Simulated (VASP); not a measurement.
# GaAs, infrared activities and static dielectric tensor: which settings are enough?

GaAs, F-43m (no. 216), 2 atoms in the cell. R2SCAN, infrared activities and static dielectric tensor; PAW potentials As, Ga_d (PBE set). VASP 6.6.1.

Wanted: optical frequencies within 3 cm⁻¹; high-frequency dielectric tensor within 1 %; static dielectric tensor within 3 %; Born charges within 0.03 e.

Geometry: relaxed with this functional.

POSCAR:
```
GaAs
1.0
    0.0000000000      2.8347582093      2.8347582093
    2.8347582093      0.0000000000      2.8347582093
    2.8347582093      2.8347582093      0.0000000000
As Ga
1 1
Direct
    0.7500000000      0.7500000000      0.7500000000
    0.0000000000      0.0000000000      0.0000000000
```

## k mesh

| k mesh | Optical frequencies, largest deviation (cm⁻¹) | High-frequency dielectric tensor | Static dielectric tensor | Born charges, largest deviation (e) | Time (s) |
|---|---|---|---|---|---|
| 4x4x4 | 2.1 | 10.55 | 12.43 | 0.001 | 416 |
| 6x6x6 | 0.3 | 11.07 | 12.97 | 0.000 | 940 |
| 8x8x8 (reference) | 0.0 | 11.33 | 13.24 | 0.000 | 2027 |
| 10x10x10 | ran out of time | ran out of time | ran out of time | ran out of time | 3046 |

Chosen: 8x8x8; the next looser run is off by more than half of the tolerance, so convergence isn't shown beyond this value.

The chosen settings are those of the reference run.

Values of the reference run: Optical frequencies: 268.7, 268.7, 268.7 cm⁻¹.

## The input

INCAR:
```
SYSTEM = GaAs
PREC = Accurate
ENCUT = 370
EDIFF = 1E-8
ISMEAR = 0
SIGMA = 0.02
LREAL = .False.
LASPH = .True.
ALGO = Normal
NELM = 120
LWAVE = .False.
LCHARG = .False.
METAGGA = R2SCAN
LMIXTAU = .True.
IBRION = 6
NFREE = 2
POTIM = 0.015
NSW = 1
ISIF = 2
LCALCEPS = .True.
KPAR = 1
```

KPOINTS:
```
Automatic mesh
0
Gamma
  8 8 8
  0 0 0
```

Commands:
```
cat potpaw_PBE.64/As/POTCAR potpaw_PBE.64/Ga_d/POTCAR > POTCAR
mpirun -np 2 vasp_std > vasp.out
```

Limits: the cell was relaxed beforehand at a higher cutoff and on a dense mesh; whether these settings would do for relaxing it wasn't tried.

The chosen input took VASP 6.6.1 2027 s on 2 cores (Intel Xeon 6975P-C (Granite Rapids)), a shared host.
